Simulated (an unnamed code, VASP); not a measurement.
# TaS2 in two plane-wave programs, part 2 of 2

One calculation is typed for both programs; each brings its own data sets and cutoff. How far apart do they land? The cell is taken from a series of VASP runs on this material, whose earlier steps may have relaxed, scaled or displaced it; both programs get it as it stands.

VASP 6.6.1 and the unnamed code.

So far: Starting point; the unnamed code: band structure, HSE06.

## (3) VASP: band structure, HSE06

Level of this step: HSE06; plane waves and PAW (Ta_pv, S) (VASP).

The same cell, functional, mesh and smearing now go to VASP, with its own data sets and cutoff.

Lines of VASP's logs that name or quote its potential files are left out.

The run reads the wave functions of an earlier VASP run, which isn't shown here.

Contents of INCAR:

```
SYSTEM = TaS2
PREC = Accurate
ENCUT = 400
EDIFF = 1E-06
NELM = 100
ISMEAR = 0
SIGMA = 0.05
LREAL = .FALSE.
ALGO = Normal
LHFCALC = .TRUE.
AEXX = 0.25
GGA = PE
HFSCREEN = 0.2
LASPH = .TRUE.
NBANDS = 29
PRECFOCK = Fast
LORBIT = 11
LWAVE = .FALSE.
LCHARG = .FALSE.
KPAR = 4
```

Contents of POSCAR:

```
TaS2
1.0
    3.2957885858      0.0000000000      0.0000000000
   -1.6478942929      2.8542366408      0.0000000000
    0.0000000000      0.0000000000     12.2546584145
Ta S
2 4
Direct
    0.0000000000      0.0000000000      0.2500000000
    0.0000000000      0.0000000000      0.7500000000
    0.3333333333      0.6666666667      0.1228084195
    0.6666666667      0.3333333333      0.6228084195
    0.3333333333      0.6666666667      0.3771915805
    0.6666666667      0.3333333333      0.8771915805
```

Contents of KPOINTS:

```
Automatic mesh
0
Gamma
5 5 2
0 0 0
```

Contents of KPOINTS_OPT:

```
Line mode
6
Line-mode
Reciprocal
  0.00000000   0.00000000   0.00000000 GAMMA
  0.50000000   0.00000000   0.00000000 M

  0.50000000   0.00000000   0.00000000 M
  0.33333333   0.33333333   0.00000000 K

  0.33333333   0.33333333   0.00000000 K
  0.00000000   0.00000000   0.00000000 GAMMA

  0.00000000   0.00000000   0.00000000 GAMMA
  0.00000000   0.00000000   0.50000000 A

  0.00000000   0.00000000   0.50000000 A
  0.50000000   0.00000000   0.50000000 L

  0.50000000   0.00000000   0.50000000 L
  0.33333333   0.33333333   0.50000000 H

  0.33333333   0.33333333   0.50000000 H
  0.00000000   0.00000000   0.50000000 A

  0.50000000   0.00000000   0.50000000 L
  0.50000000   0.00000000   0.00000000 M

  0.33333333   0.33333333   0.00000000 K
  0.33333333   0.33333333   0.50000000 H
```

Potentials, in the order of the species: Ta_pv and S (PBE family, release 64).

Command:

```
mpirun -np 4 vasp_std
```

Numbers of over 12 decimals in the logs are rounded to 6 here.

Log:

```text
[banner, memory and clock lines left out]
running    4 mpi-ranks, on    1 nodes
 distrk:  each k-point on    1 cores,    4 groups
 distr:  one band on    1 cores,    1 groups

 POSCAR found type information on POSCAR TaS
 POSCAR found :  2 types and       6 ions
 LDA part: xc-table for (Slater+PW92), standard interpolation
 found WAVECAR, reading the header
 POSCAR, INCAR and KPOINTS ok, starting setup
 FFT: planning ... GRIDC
 FFT: planning ... GRID_SOFT
 FFT: planning ... GRID
 reading WAVECAR
 the WAVECAR file was read successfully
 initial charge from wavefunction
 entering main loop
       N       E                     dE             d eps       ncg     rms          rms(c)
DAV:   1    -0.549605174021E+02   -0.54961E+02   -0.13368E+00   636   0.638E+00    0.311E+00
DAV:   2    -0.549235698152E+02    0.36948E-01   -0.15640E-01   620   0.288E+00    0.249E+00
DAV:   3    -0.549265179831E+02   -0.29482E-02   -0.62819E-02   640   0.124E+00    0.172E+00
DAV:   4    -0.549259152544E+02    0.60273E-03   -0.54367E-03   663   0.433E-01    0.907E-01
DAV:   5    -0.549254912629E+02    0.42399E-03   -0.29828E-03   655   0.269E-01    0.494E-01
DAV:   6    -0.549256057784E+02   -0.11452E-03   -0.55685E-04   702   0.112E-01    0.302E-01
DAV:   7    -0.549255692721E+02    0.36506E-04   -0.75788E-05   656   0.549E-02    0.189E-01
DAV:   8    -0.549255714267E+02   -0.21546E-05   -0.32416E-05   666   0.293E-02    0.999E-02
DAV:   9    -0.549255694253E+02    0.20014E-05   -0.53699E-06   651   0.148E-02    0.529E-02
DAV:  10    -0.549255696173E+02   -0.19205E-06   -0.26640E-06   546   0.845E-03
   1 F= -.54925570E+02 E0= -.54923450E+02  d E =-.423958E-02
 Start KPOINTS_OPT (optional k-point list driver)
k-point batch [1-10\54]
       N       E                     dE             ncg
DAV:   1    -0.181621264839E+03   -0.10474E+05      604
DAV:   2    -0.402380983896E+04   -0.38422E+04      686
DAV:   3    -0.437703379432E+04   -0.35322E+03      691
DAV:   4    -0.440017681375E+04   -0.23143E+02      734
DAV:   5    -0.440129612802E+04   -0.11193E+01      711
DAV:   6    -0.440137371821E+04   -0.77590E-01      722
DAV:   7    -0.440138056413E+04   -0.68459E-02      670
DAV:   8    -0.440138135688E+04   -0.79275E-03      680
DAV:   9    -0.440138146509E+04   -0.10820E-03      478
DAV:  10    -0.440138148114E+04   -0.16055E-04      430
DAV:  11    -0.440138148364E+04   -0.24999E-05      422
DAV:  12    -0.440138148404E+04   -0.40255E-06      422
[...]
k-point batch [51-54\54]
       N       E                     dE             ncg
DAV:   1     0.915170134535E+04   -0.67663E+04      248
DAV:   2     0.771616239660E+04   -0.14355E+04      276
DAV:   3     0.759726884601E+04   -0.11889E+03      283
DAV:   4     0.759266574391E+04   -0.46031E+01      304
DAV:   5     0.759254017984E+04   -0.12556E+00      276
DAV:   6     0.759253580013E+04   -0.43797E-02      260
DAV:   7     0.759253559875E+04   -0.20138E-03      276
DAV:   8     0.759253557958E+04   -0.19169E-04      244
DAV:   9     0.759253557770E+04   -0.18754E-05      212
DAV:  10     0.759253557755E+04   -0.15859E-06      156
```

Parts of OUTCAR (step 3):

```text
ion  position               nearest neighbor table
   1  0.000  0.000  0.250-   3 2.46   5 2.46   3 2.46   5 2.46   3 2.46   5 2.46
   2  0.000  0.000  0.750-   4 2.46   6 2.46   4 2.46   6 2.46   4 2.46   6 2.46
   3  0.333  0.667  0.123-   1 2.46   1 2.46   1 2.46
   4  0.667  0.333  0.623-   2 2.46   2 2.46   2 2.46
   5  0.333  0.667  0.377-   1 2.46   1 2.46   1 2.46
   6  0.667  0.333  0.877-   2 2.46   2 2.46   2 2.46

  LATTYP: Found a hexagonal cell.
 ALAT       =     3.2957885858
 C/A-ratio  =     3.7182780677

 Subroutine GETGRP returns: Found 24 space group operations
 (whereof 12 operations were pure point group operations)

The static configuration has the point symmetry D_3d.
 The point group associated with its full space group is D_6h.

 Found     10 irreducible k-points:

   k-points           NKPTS =     10   k-points in BZ     NKDIM =     50   number of bands    NBANDS=     29

   dimension x,y,z NGX =    24 NGY =   24 NGZ =   80
   dimension x,y,z NGXF=    48 NGYF=   48 NGZF=  160

   ENCUT  =  400.0 eV  29.40 Ry    5.42 a.u.   5.37  5.37 19.98*2*pi/ulx,y,z

   NELECT =      46.0000    total number of electrons

 k-points in reciprocal lattice and weights: Automatic mesh
   0.00000000  0.00000000  0.00000000       0.020
   0.20000000  0.00000000  0.00000000       0.120
   0.40000000  0.00000000  0.00000000       0.120
   0.20000000  0.20000000  0.00000000       0.120
   0.40000000  0.20000000  0.00000000       0.120
   0.00000000  0.00000000  0.50000000       0.020
   0.20000000  0.00000000  0.50000000       0.120
   0.40000000  0.00000000  0.50000000       0.120
   0.20000000  0.20000000  0.50000000       0.120
   0.40000000  0.20000000  0.50000000       0.120

  exchange ACFDT corr.  =         0.00000000  see jH, gK, PRB 81, 115126

 average (electrostatic) potential at core
       1 -33.4964       2 -33.4964       3 -82.8350       4 -82.8350       5 -82.8350
       6 -82.8350

 E-fermi :   4.8507

 k-point     1 :       0.0000    0.0000    0.0000
  band No.  band energies     occupation
    ...
     18       2.8173      2.00000
     19       2.8173      2.00000
     20       2.8527      2.00000
     21       2.8527      2.00000
     22       3.7991      2.00000
     23       5.4717      0.00000
     24       6.6408      0.00000
     25       8.3369      0.00000
     26       8.3370      0.00000
     27       8.5187      0.00000
    ...

 k-point     2 :       0.2000    0.0000    0.0000
  band No.  band energies     occupation
    ...
     18       2.0099      2.00000
     19       2.0700      2.00000
     20       2.0955      2.00000
     21       2.4248      2.00000
     22       3.6295      2.00000
     23       4.8855      0.32382
     24       5.2293      0.00000
     25       7.8096      0.00000
     26       8.1952      0.00000
     27       8.4490      0.00000
    ...

 k-point     3 :       0.4000    0.0000    0.0000
  band No.  band energies     occupation
    ...
     20       2.6532      2.00000
     21       2.8626      2.00000
     22       3.0868      2.00000
     23       3.9181      2.00000
     24       4.2207      2.00000
     25       8.6777      0.00000
     26       8.7019      0.00000
     27       8.8233      0.00000
     28       9.2195      0.00000
     29       9.3940      0.00000

  energy-cutoff  :      400.00
  volume of cell :      115.28
      direct lattice vectors                 reciprocal lattice vectors
     3.295788586  0.000000000  0.000000000     0.303417520  0.175178187  0.000000000
    -1.647894293  2.854236641  0.000000000     0.000000000  0.350356374  0.000000000
     0.000000000  0.000000000 12.254658414     0.000000000  0.000000000  0.081601622

 POSITION                                       TOTAL-FORCE (eV/Angst)
 -----------------------------------------------------------------------------------
      0.00000      0.00000      3.06366        -0.000000      0.000000     -0.000000
      0.00000      0.00000      9.19099         0.000000     -0.000000     -0.000000
     -0.00000      1.90282      1.50498         0.000000      0.000000      0.266335
      1.64789      0.95141      7.63230        -0.000000     -0.000000      0.266335
     -0.00000      1.90282      4.62235         0.000000      0.000000     -0.266335
      1.64789      0.95141     10.74968        -0.000000     -0.000000     -0.266335
 -----------------------------------------------------------------------------------
    total drift:                               -0.000011     -0.000006      0.000048

  FREE ENERGIE OF THE ION-ELECTRON SYSTEM (eV)
  ---------------------------------------------------
  free  energy   TOTEN  =       -54.9255696173 eV

  energy  without entropy=      -54.9213300351  energy(sigma->0) =      -54.92344983

 total charge
# of ion       s       p       d       tot
------------------------------------------
    1        0.300   6.238   2.263   8.801
    2        0.300   6.238   2.263   8.801
    3        1.348   2.401   0.000   3.749
    4        1.348   2.401   0.000   3.749
    5        1.348   2.401   0.000   3.749
    6        1.348   2.401   0.000   3.749
--------------------------------------------------
tot          5.992  22.080   4.527  32.600

[... 3 further parts left out ...]
```

The k-mesh is coarse for a metal. Spin-orbit coupling is off here; with elements this heavy it splits and shifts levels by tenths of an eV or more.

## (4) Side by side

Known differences besides the potentials themselves: exact exchange at q = 0 is treated differently, which shows on coarse meshes; VASP keeps PBE cores, the unnamed code makes them for the functional; the data sets hold 50 valence electrons in the unnamed code (default PAW (the set named soft_2) files) and 46 in VASP; the cutoff is 420 eV in the unnamed code and 400 eV in VASP; VASP takes a coarser grid for exact exchange (PRECFOCK = Fast). Total energies have different zeros and are not compared.

Forces (eV/Å; atoms numbered as in POSCAR):

```csv
atom,"unnamed code x, y, z","VASP x, y, z"
Ta1,"0.000, 0.000, 0.000","0.000, 0.000, 0.000"
Ta2,"0.000, 0.000, 0.000","0.000, 0.000, 0.000"
S3,"0.000, 0.000, 0.212","0.000, 0.000, 0.266"
S4,"0.000, 0.000, 0.212","0.000, 0.000, 0.266"
S5,"0.000, 0.000, -0.212","0.000, 0.000, -0.266"
S6,"0.000, 0.000, -0.212","0.000, 0.000, -0.266"
```

The forces differ by 26 meV/Å r.m.s., which is 20.5 % of the r.m.s. force of 0.13 eV/Å (both taken over all components). Levels from 3 eV below to 2 eV above the Fermi level differ by 11 meV r.m.s. and 30 meV at most; each VASP level is matched to the nearest of the unnamed code, which flatters the figure a little.

## (5) Other set-ups

Further runs change the set-up of one program: the unnamed code's method, potentials or start, or VASP's data sets, cutoff or form of LDA. The table gives the unnamed code less VASP for each quantity, since a change that brings one quantity closer may part another.

```csv
run,r.m.s. force difference (meV/Å)
as above,26
cores kept as stored,4.4
norm-conserving potentials (cutoff 789 eV),65
```

Wall times of the further runs, in the table's order: the unnamed code 59 s and the unnamed code 76 s, on 4 threads of Arm Neoverse V2, shared host.

## (6) What came out

| Quantity | Value |
| --- | --- |
| r.m.s. force difference (band structure, HSE06) | 26 meV/Å |

In words: The r.m.s. force difference is 26 meV/Å (band structure, HSE06), beyond the 12 meV/Å picked in this series as the mark of a large difference. Band structure, HSE06, cores kept as stored: r.m.s. force difference goes from 26 to 4.4 meV/Å. Band structure, HSE06, norm-conserving potentials (cutoff 789 eV): r.m.s. force difference goes from 26 to 65 meV/Å. 1 further run of this series is not shown here. How closely two codes agree says nothing of how well the functional describes the real material.

[Lines on the potential files, build, host, timing and source positions are cut from VASP's logs without a mark.]

[Logs are printed without paths, hosts, clocks, repeated set-up lines and the standing remarks that a program may print on its own settings, such as how far it seeks lower states.]

[Hosts, paths, dates, database ids (printed as entryN), source tags and the programs' standing remarks are cut or masked in the printed files.]
